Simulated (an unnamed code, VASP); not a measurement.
# CuCl (Nantokite): VASP beside the unnamed code, part 2 of 3

Aim: how closely do two programs agree when they are given the same cell, functional and k mesh? The structure shown comes from an earlier run, which isn't shown and may have moved the atoms alone.

VASP 6.6.1 and the unnamed code.

So far: The structure; the unnamed code: elastic constants, LDA.

### 3. VASP: elastic constants, LDA

Level of this step: LDA, no spin polarisation; plane waves and PAW (Cu, Cl) (VASP).

The same cell, functional (in two slightly different forms), mesh and smearing now go to VASP, with its own data sets.

Lines of VASP's logs that name or quote its potential files are left out.

INCAR reads:

```
SYSTEM = CuCl
PREC = Accurate
ENCUT = 600
EDIFF = 1E-08
NELM = 120
ISMEAR = 0
SIGMA = 0.02
LREAL = .FALSE.
ALGO = Normal
GGA = CA
NBANDS = 15
LASPH = .TRUE.
LORBIT = 11
LWAVE = .FALSE.
LCHARG = .FALSE.
ISIF = 3
IBRION = 6
NFREE = 2
POTIM = 0.015
NSW = 1
GGA_COMPAT = .FALSE.
EFERMI = MIDGAP
KPAR = 2
```

POSCAR reads:

```
CuCl
1.0
    0.0000000000      2.6039001562      2.6039001562
    2.6039001562      0.0000000000      2.6039001562
    2.6039001562      2.6039001562      0.0000000000
Cu Cl
1 1
Direct
    0.0000000000      0.0000000000      0.0000000000
    0.2500000000      0.2500000000      0.2500000000
```

KPOINTS reads:

```
Automatic mesh
0
Gamma
10 10 10
0 0 0
```

The projector-augmented-wave data sets are Cu and Cl (LDA family, release 64).

The run is started by

```bash
$ mpirun -np 2 vasp_std
```

Numbers of over 12 decimals in the logs are rounded to 6 here.

The log of the run:

```text
[banner, memory and clock lines left out]
running    2 mpi-ranks, on    1 nodes
 distrk:  each k-point on    1 cores,    2 groups
 distr:  one band on    1 cores,    1 groups

 POSCAR found type information on POSCAR CuCl
 POSCAR found :  2 types and       2 ions
 LDA part: xc-table for (Slater(with rela. corr.)+CA(PZ))
 , standard interpolation
 POSCAR, INCAR and KPOINTS ok, starting setup
 FFT: planning ... GRIDC
 FFT: planning ... GRID_SOFT
 FFT: planning ... GRID
 WAVECAR not read
 entering main loop
       N       E                     dE             d eps       ncg     rms          rms(c)
DAV:   1     0.125285967304E+03    0.12529E+03   -0.94908E+03  1439   0.174E+03
DAV:   2     0.314451361356E+01   -0.12214E+03   -0.11262E+03  1466   0.308E+02
DAV:   3    -0.780304118690E+01   -0.10948E+02   -0.10746E+02  1872   0.949E+01
DAV:   4    -0.808258575852E+01   -0.27954E+00   -0.27926E+00  1615   0.144E+01
DAV:   5    -0.809326255228E+01   -0.10677E-01   -0.10676E-01  2132   0.303E+00    0.652E+00
DAV:   6    -0.794278369549E+01    0.15048E+00   -0.23244E+00  1578   0.469E+01    0.394E+00
DAV:   7    -0.781266579648E+01    0.13012E+00   -0.66791E-01  1585   0.263E+01    0.216E+00
DAV:   8    -0.780635430297E+01    0.63115E-02   -0.17749E-02  1844   0.128E+00    0.654E-01
DAV:   9    -0.780452613618E+01    0.18282E-02   -0.49927E-03  1889   0.232E+00    0.449E-02
DAV:  10    -0.780456423612E+01   -0.38100E-04   -0.54993E-04  2056   0.318E-01    0.226E-02
DAV:  11    -0.780457008522E+01   -0.58491E-05   -0.39425E-05  2304   0.997E-02    0.117E-02
DAV:  12    -0.780456773692E+01    0.23483E-05   -0.46434E-06  2010   0.250E-02    0.819E-03
DAV:  13    -0.780456725265E+01    0.48427E-06   -0.16525E-06  2268   0.343E-02    0.222E-03
DAV:  14    -0.780456725367E+01   -0.10189E-08   -0.21603E-07  2213   0.624E-03    0.243E-04
DAV:  15    -0.780456725491E+01   -0.12431E-08   -0.65728E-09  1174   0.125E-03
   1 F= -.78045673E+01 E0= -.78045673E+01  d E =-.165222-124
[... from here on, the cycles between the ionic steps are left out ...]
   2 F= -.78036440E+01 E0= -.78036440E+01  d E =-.604415-110
   3 F= -.78013385E+01 E0= -.78013385E+01  d E =-.178908-132
  10 F= -.78031338E+01 E0= -.78031338E+01  d E =-.660252-119
  11 F= -.78031337E+01 E0= -.78031337E+01  d E =-.656093-119
  12 F= -.78031338E+01 E0= -.78031338E+01  d E =-.659094-119
  13 F= -.78031337E+01 E0= -.78031337E+01  d E =-.658429-119
  14 F= -.78042292E+01 E0= -.78042292E+01  d E =-.384744-119
  15 F= -.78042292E+01 E0= -.78042292E+01  d E =-.387935-119
  16 F= -.78042174E+01 E0= -.78042174E+01  d E =-.384492-119
 Finite differences progress:
  Degree of freedom:   8/  8
  Displacement:        1/  2
  Total:              15/ 16
 bond charge predicted
       N       E                     dE             d eps       ncg     rms          rms(c)
DAV:   1    -0.779692577930E+01    0.72916E-02   -0.72338E-01  5183   0.513E+00    0.254E-01
DAV:   2    -0.780429394678E+01   -0.73682E-02   -0.78363E-02  7455   0.224E+00    0.832E-02
DAV:   3    -0.780426716043E+01    0.26786E-04   -0.94951E-04  6477   0.227E-01    0.557E-02
DAV:   4    -0.780421732378E+01    0.49837E-04   -0.21343E-04  7017   0.142E-01    0.193E-02
DAV:   5    -0.780421891380E+01   -0.15900E-05   -0.48259E-05  6564   0.908E-02    0.120E-02
DAV:   6    -0.780421770706E+01    0.12067E-05   -0.19493E-06  8231   0.198E-02    0.695E-03
DAV:   7    -0.780421738925E+01    0.31781E-06   -0.90554E-07  6299   0.721E-03    0.178E-03
DAV:   8    -0.780421736662E+01    0.22632E-07   -0.20872E-07  6756   0.384E-03    0.585E-04
DAV:   9    -0.780421736772E+01   -0.11000E-08   -0.25834E-08  5207   0.119E-03
  17 F= -.78042174E+01 E0= -.78042174E+01  d E =-.385880-119
 Finite differences progress:
  Degree of freedom:   8/  8
  Displacement:        2/  2
  Total:              16/ 16
```

Parts of OUTCAR (step 3):

```text
ion  position               nearest neighbor table
   1  0.000  0.000  0.000-   2 2.26   2 2.26   2 2.26   2 2.26
   2  0.250  0.250  0.250-   1 2.26   1 2.26   1 2.26   1 2.26

  LATTYP: Found a face centered cubic cell.
 ALAT       =     5.2078003124

 Subroutine GETGRP returns: Found 24 space group operations
 (whereof 24 operations were pure point group operations)

The static configuration has the point symmetry T_d .

 Found     47 irreducible k-points:

   k-points           NKPTS =     47   k-points in BZ     NKDIM =     47   number of bands    NBANDS=     15

   dimension x,y,z NGX =    30 NGY =   30 NGZ =   30
   dimension x,y,z NGXF=    60 NGYF=   60 NGZF=   60

   ENCUT  =  600.0 eV  44.10 Ry    6.64 a.u.   7.35  7.35  7.35*2*pi/ulx,y,z

   NELECT =      18.0000    total number of electrons

 k-points in reciprocal lattice and weights: Automatic mesh
   0.00000000  0.00000000  0.00000000       0.001
   0.10000000  0.00000000  0.00000000       0.008
   0.20000000  0.00000000  0.00000000       0.008
   0.30000000  0.00000000  0.00000000       0.008
   0.40000000  0.00000000  0.00000000       0.008
   0.50000000  0.00000000  0.00000000       0.004
   0.10000000  0.10000000  0.00000000       0.006
   0.20000000  0.10000000  0.00000000       0.024
   0.30000000  0.10000000  0.00000000       0.024
[...]
-0.30000000  0.40000000  0.20000000       0.024
  -0.30000000  0.50000000  0.20000000       0.012

 average (electrostatic) potential at core
       1 -66.2284       2 -96.3085

 E-fermi :   5.0997

 k-point     1 :       0.0000    0.0000    0.0000
  band No.  band energies     occupation
    ...
      5       2.7821      2.00000
      6       2.7826      2.00000
      7       4.7384      2.00000
      8       4.7558      2.00000
      9       4.7746      2.00000
     10       5.4249      0.00000
     11      11.4410      0.00000
     12      11.4422      0.00000
     13      11.4443      0.00000
     14      16.8043      0.00000
    ...

 k-point     2 :       0.1000    0.0000    0.0000
  band No.  band energies     occupation
    ...
      5       2.7734      2.00000
      6       2.7734      2.00000
      7       4.4034      2.00000
      8       4.6756      2.00000
      9       4.6951      2.00000
     10       5.9544      0.00000
     11      11.2137      0.00000
     12      11.5996      0.00000
     13      11.6046      0.00000
     14      16.3371      0.00000
    ...

 k-point     3 :       0.2000    0.0000    0.0000
  band No.  band energies     occupation
    ...
      5       2.7621      2.00000
      6       2.7640      2.00000
      7       3.8865      2.00000
      8       4.5091      2.00000
      9       4.5173      2.00000
     10       6.8100      0.00000
     11      10.9071      0.00000
     12      11.9106      0.00000
     13      11.9362      0.00000
     14      15.8736      0.00000
    ...

  Total        0.0752004      0.0771337      0.0771337      0.0000000      0.0792394      0.0000000
  in kB        3.4121485      3.4998700      3.4998700      0.0000000      3.5954108      0.0000000
  external PRESSURE =       3.4706295 kB  Pullay stress =       0.0000000 kB

  energy-cutoff  :      600.00
  volume of cell :       35.31
      direct lattice vectors                 reciprocal lattice vectors
     0.000000000  2.603900156  2.603900156    -0.192019651  0.192019651  0.192019651
     2.603900156  0.000000000  2.603900156     0.192019651 -0.192019651  0.192019651
     2.603900156  2.603900156  0.000000000     0.192019651  0.192019651 -0.192019651

 POSITION                                       TOTAL-FORCE (eV/Angst)
 -----------------------------------------------------------------------------------
      0.00000      0.00000      0.00000        -0.046573      0.000000      0.000000
      1.28695      1.30195      1.30195         0.046573      0.000000      0.000000
 -----------------------------------------------------------------------------------
    total drift:                                0.000097     -0.000001     -0.000001

  FREE ENERGIE OF THE ION-ELECTRON SYSTEM (eV)
  ---------------------------------------------------
  free  energy   TOTEN  =        -7.8042173677 eV

  energy  without entropy=       -7.8042173677  energy(sigma->0) =       -7.80421737

  SYMMETRIZED ELASTIC MODULI (kBar)
 Direction    XX          YY          ZZ          XY          YZ          ZX
 --------------------------------------------------------------------------------
 XX         834.6896    704.6938    704.6938      0.0000      0.0000     -0.0000
 YY         704.6938    834.6896    704.6938     -0.0000      0.0000      0.0000
 ZZ         704.6938    704.6938    834.6896      0.0000     -0.0000     -0.0000
 XY           0.0000     -0.0000      0.0000    580.4216      0.0000      0.0000
 YZ           0.0000      0.0000     -0.0000      0.0000    580.4216      0.0000
 ZX          -0.0000      0.0000     -0.0000      0.0000      0.0000    580.4216
 --------------------------------------------------------------------------------

 Eigenvectors and eigenvalues of the dynamical matrix
 ----------------------------------------------------

   1 f  =    5.759500 THz    36.188009 2PiTHz  192.116257 cm-1    23.819369 meV
             X         Y         Z           dx          dy          dz
      0.000000  0.000000  0.000000    -0.595532    0.000000    0.000000
      1.301950  1.301950  1.301950     0.803331    0.000000    0.000000

   2 f  =    5.759500 THz    36.188009 2PiTHz  192.116257 cm-1    23.819369 meV
             X         Y         Z           dx          dy          dz
      0.000000  0.000000  0.000000     0.000000    0.595532    0.000000
      1.301950  1.301950  1.301950     0.000000   -0.803331    0.000000

   3 f  =    5.759500 THz    36.188009 2PiTHz  192.116257 cm-1    23.819369 meV
             X         Y         Z           dx          dy          dz
      0.000000  0.000000  0.000000     0.000000    0.000000   -0.595532
      1.301950  1.301950  1.301950     0.000000    0.000000    0.803331

   4 f/i=    0.020781 THz     0.130570 2PiTHz    0.693176 cm-1     0.085943 meV
             X         Y         Z           dx          dy          dz
      0.000000  0.000000  0.000000     0.000000   -0.803331    0.000000
      1.301950  1.301950  1.301950     0.000000   -0.595532    0.000000

   5 f/i=    0.020781 THz     0.130570 2PiTHz    0.693176 cm-1     0.085943 meV
             X         Y         Z           dx          dy          dz
      0.000000  0.000000  0.000000     0.000000    0.000000    0.803331
      1.301950  1.301950  1.301950     0.000000    0.000000    0.595532

   6 f/i=    0.020781 THz     0.130570 2PiTHz    0.693176 cm-1     0.085943 meV
             X         Y         Z           dx          dy          dz
      0.000000  0.000000  0.000000    -0.803331    0.000000    0.000000
      1.301950  1.301950  1.301950    -0.595532    0.000000    0.000000

 ELASTIC MODULI CONTR FROM IONIC RELAXATION (kBar)
 Direction    XX          YY          ZZ          XY          YZ          ZX
 --------------------------------------------------------------------------------
 XX          -0.0000     -0.0000      0.0000     -0.0000      0.0000      0.0000
 YY          -0.0000     -0.0000     -0.0000     -0.0000     -0.0000      0.0000
 ZZ           0.0000     -0.0000     -0.0000      0.0000     -0.0000      0.0000
 XY          -0.0000     -0.0000      0.0000   -411.5322     -0.0000     -0.0000
 YZ           0.0000     -0.0000     -0.0000     -0.0000   -411.5322     -0.0000
 ZX           0.0000      0.0000      0.0000     -0.0000     -0.0000   -411.5322
 --------------------------------------------------------------------------------

 TOTAL ELASTIC MODULI (kBar)
 Direction    XX          YY          ZZ          XY          YZ          ZX
 --------------------------------------------------------------------------------
 XX         834.6896    704.6938    704.6938     -0.0000      0.0000      0.0000
 YY         704.6938    834.6896    704.6938     -0.0000     -0.0000      0.0000
 ZZ         704.6938    704.6938    834.6896      0.0000     -0.0000      0.0000
 XY          -0.0000     -0.0000      0.0000    168.8894     -0.0000     -0.0000
 YZ           0.0000     -0.0000     -0.0000     -0.0000    168.8894     -0.0000
 ZX           0.0000      0.0000      0.0000     -0.0000     -0.0000    168.8894
 --------------------------------------------------------------------------------

 total charge
# of ion       s       p       d       tot
------------------------------------------
    1        0.327   0.338   9.376  10.041
    2        1.579   3.503   0.000   5.082
--------------------------------------------------
tot          1.906   3.841   9.376  15.123

[... 3 further parts left out ...]
```

CONTCAR:

```
CuCl
   1.00000000000000
     0.0000000000000000    2.6039001561999999    2.6039001561999999
     2.6039001561999999    0.0000000000000000    2.6039001561999999
     2.6039001561999999    2.6039001561999999    0.0000000000000000
  Cu              Cl
     1     1
Direct
     0.0000000000000000    0.0000000000000000    0.0000000000000000
     0.2528802947694220    0.2471197052305780    0.2471197052305780
```

This run has no spin polarisation, so a moment on Cu, if there is one, isn't seen. The last energy, forces, stress and levels in OUTCAR belong to the last displaced cell, not to the cell of POSCAR.

Levels, forces or a CONTCAR printed for this step are those of its last displaced cell, not of the structure at rest.

### 4. Comparison

Known differences besides the potentials themselves: the two LDA forms differ slightly; the data sets hold 26 valence electrons in the unnamed code (on its default PAW (the set named soft_2) files) and 18 in VASP; the cutoff is 420 eV in the unnamed code and 600 eV in VASP; VASP's log shows a relativistic correction to its local exchange, the unnamed code's none; VASP takes each elastic constant from one size of strain, the unnamed code from those that its log lists. Total energies have different zeros and are not compared.

Both answers:

```
 quantity  unnamed  VASP  difference
C11 (GPa)    83.6  83.5     +0.13 %
C22 (GPa)    83.6  83.5     +0.13 %
C33 (GPa)    83.6  83.5     +0.13 %
C12 (GPa)    69.6  70.5     -1.23 %
C13 (GPa)    69.6  70.5     -1.23 %
C23 (GPa)    69.6  70.5     -1.23 %
C44 (GPa)    18.1  16.9     +6.97 %
C55 (GPa)    18.1  16.9     +6.97 %
C66 (GPa)    18.1  16.9     +6.97 %
```

### 5. The unnamed code: elastic constants, PBEsol, pair 2

Elastic constants are differences of stresses under small strains, so they test the stress and the mesh. The cell compared in this pair holds 37.00 Å³, against 35.31 Å³ for the pair before.

The structure shown comes from an earlier run, which isn't shown and may have moved the atoms alone.

input.yaml reads:

```yaml
crystal:
  lattice:
    - [0.0, 2.6447871935, 2.6447871935]
    - [2.6447871935, 0.0, 2.6447871935]
    - [2.6447871935, 2.6447871935, 0.0]
  atoms:
    - { symbol: Cu, position: [0.0, 0.0, 0.0] }
    - { symbol: Cl, position: [0.25, 0.25, 0.25] }
kpoints:
  mp_grid: { grid: [10, 10, 10] }
hamiltonian:
  xc: pbesol
scf:
  occupations: { method: gaussian, width: 0.02 }
output:
  forces: true
  stress: true
  eigenvalues: true
elastic:
  mode: relaxed_ion
  stencil: two_point
```

The run is started by

```bash
$ dft run input.yaml --threads 4 --pin off --max-ram 8192MiB --backend cpu --events-out ev --progress --plain --runs-dir out
```

The log of the run:

```text
[...]
Crystal: 2 atoms, lattice volume = 37.000 Å³
Basis set: ecut = 420 eV, 725 PW (Γ), exchange–correlation on 54×54×54 points (8 copies of the dense FFT grid, shifted against one another)
Bands: 17, of which v1, the nominal top of the filled ones, is band 13 counted from 1 (12 counted from 0)
Symmetry: 24 space group operations
[...]
k-points: 47 of 1000 (time reversal used)
[...]
2.000e-3       0.1279       -7650.3156844       8   33798    740   relax 0 steps, max|allowed force component| 0.00e0 eV/Å
[...]
δ    σ_23 (GPa)             F (eV)   n_scf  n_hpsi   n_pw
    -2.000e-3      -0.0319       -7650.3156999       6   44718    740   relax 3 steps, max|allowed force component| 2.73e-8 eV/Å
     2.000e-3       0.0319       -7650.3156999       7   46654    740   relax 2 steps, max|allowed force component| 9.89e-8 eV/Å
[key lines of the parts left out:]
SCF converged after 9 iterations
Free energy (F): -7650.315716 eV
Fermi energy:    8.437619 eV
P = ⅓ Tr σ = 0.0136 GPa (0.136 kbar)
```

Wall time 22 s (4 threads of Arm Neoverse V1, shared host); peak memory 0.46 GiB.

### 6. VASP: elastic constants, PBEsol, pair 2

The same cell, functional, mesh and smearing now go to VASP, with its own data sets.

INCAR, as its differences from that of step 3:

```diff
@@ -9,3 +9,3 @@
 ALGO = Normal
-GGA = CA
+GGA = PS
 NBANDS = 15
```

POSCAR reads:

```
CuCl
1.0
    0.0000000000      2.6447871935      2.6447871935
    2.6447871935      0.0000000000      2.6447871935
    2.6447871935      2.6447871935      0.0000000000
Cu Cl
1 1
Direct
    0.0000000000      0.0000000000      0.0000000000
    0.2500000000      0.2500000000      0.2500000000
```

KPOINTS is that of step 3.

The projector-augmented-wave data sets are Cu and Cl (PBE family, release 64).

The run is started by

```bash
$ mpirun -np 2 vasp_std
```

The log of the run:

```text
[banner, memory and clock lines left out]
running    2 mpi-ranks, on    1 nodes
[...]
|                                                                             |
|               ----> ADVICE to this user running VASP <----                  |
|                                                                             |
|     You enforced a specific xc type in the INCAR file but a different       |
|     [... a line on the potential file left out ...]
|     I HOPE YOU KNOW WHAT YOU ARE DOING!                                     |
|                                                                             |

 LDA part: xc-table for (Slater+PW92), standard interpolation
 POSCAR, INCAR and KPOINTS ok, starting setup
[...]
entering main loop
       N       E                     dE             d eps       ncg     rms          rms(c)
DAV:   1     0.122072042314E+03    0.12207E+03   -0.93649E+03  1425   0.166E+03
DAV:   2     0.281527350971E+01   -0.11926E+03   -0.10950E+03  1473   0.295E+02
DAV:   3    -0.706721477862E+01   -0.98825E+01   -0.97125E+01  1879   0.884E+01
DAV:   4    -0.732711394540E+01   -0.25990E+00   -0.25968E+00  1608   0.136E+01
[...]
DAV:  15    -0.706161872309E+01    0.23053E-07   -0.36805E-08  1817   0.492E-03    0.535E-04
DAV:  16    -0.706161871132E+01    0.11766E-07   -0.35728E-09   992   0.826E-04    0.299E-05
DAV:  17    -0.706161871081E+01    0.51023E-09   -0.14180E-09   873   0.464E-04
   1 F= -.70616187E+01 E0= -.70616187E+01  d E =-.156792E-88
[... from here on, the cycles between the ionic steps are left out ...]
   2 F= -.70608547E+01 E0= -.70608547E+01  d E =-.101066E-77
  10 F= -.70603647E+01 E0= -.70603647E+01  d E =-.191554E-84
  11 F= -.70603649E+01 E0= -.70603649E+01  d E =-.190715E-84
  12 F= -.70603647E+01 E0= -.70603647E+01  d E =-.191614E-84
  13 F= -.70603649E+01 E0= -.70603649E+01  d E =-.191490E-84
  14 F= -.70613435E+01 E0= -.70613435E+01  d E =-.196895E-84
  15 F= -.70613435E+01 E0= -.70613435E+01  d E =-.198355E-84
  16 F= -.70613488E+01 E0= -.70613488E+01  d E =-.195720E-84
  17 F= -.70613488E+01 E0= -.70613488E+01  d E =-.197043E-84
 Finite differences progress:
  Degree of freedom:   8/  8
  Displacement:        2/  2
  Total:              16/ 16
```

OUTCAR, selected parts (step 6):

```text
  Total        0.0723887      0.0740055      0.0740055      0.0000000      0.0647215      0.0000000
  in kB        3.1345788      3.2045897      3.2045897      0.0000000      2.8025711      0.0000000
  external PRESSURE =       3.1812527 kB  Pullay stress =       0.0000000 kB

 POSITION                                       TOTAL-FORCE (eV/Angst)
 -----------------------------------------------------------------------------------
      0.00000      0.00000      0.00000        -0.036055      0.000000      0.000000
      1.30739      1.32239      1.32239         0.036055     -0.000000     -0.000000
 -----------------------------------------------------------------------------------
    total drift:                               -0.000120      0.000000      0.000000

  FREE ENERGIE OF THE ION-ELECTRON SYSTEM (eV)
  ---------------------------------------------------
  free  energy   TOTEN  =        -7.0613487576 eV

  energy  without entropy=       -7.0613487576  energy(sigma->0) =       -7.06134876

[... 1 part as in an earlier step ...]

[... 2 further parts left out ...]
[key lines of the parts left out:]
E-fermi :   4.7274
```

The PAW data sets were made with PBE, which is usual practice but a small mismatch for other functionals.

Levels, forces or a CONTCAR printed for this step are those of its last displaced cell, not of the structure at rest.

(Part 2 of 3 ends here.)

[Lines on the potential files, build, host, timing and source positions are cut from VASP's logs without a mark.]

[Logs are printed without paths, hosts, clocks, repeated set-up lines and the standing remarks that a program may print on its own settings, such as how far it seeks lower states.]

[Hosts, paths, dates, database ids (printed as entryN), source tags and the programs' standing remarks are cut or masked in the printed files.]

[VASP runs that did not converge can be left out without a line of their own.]
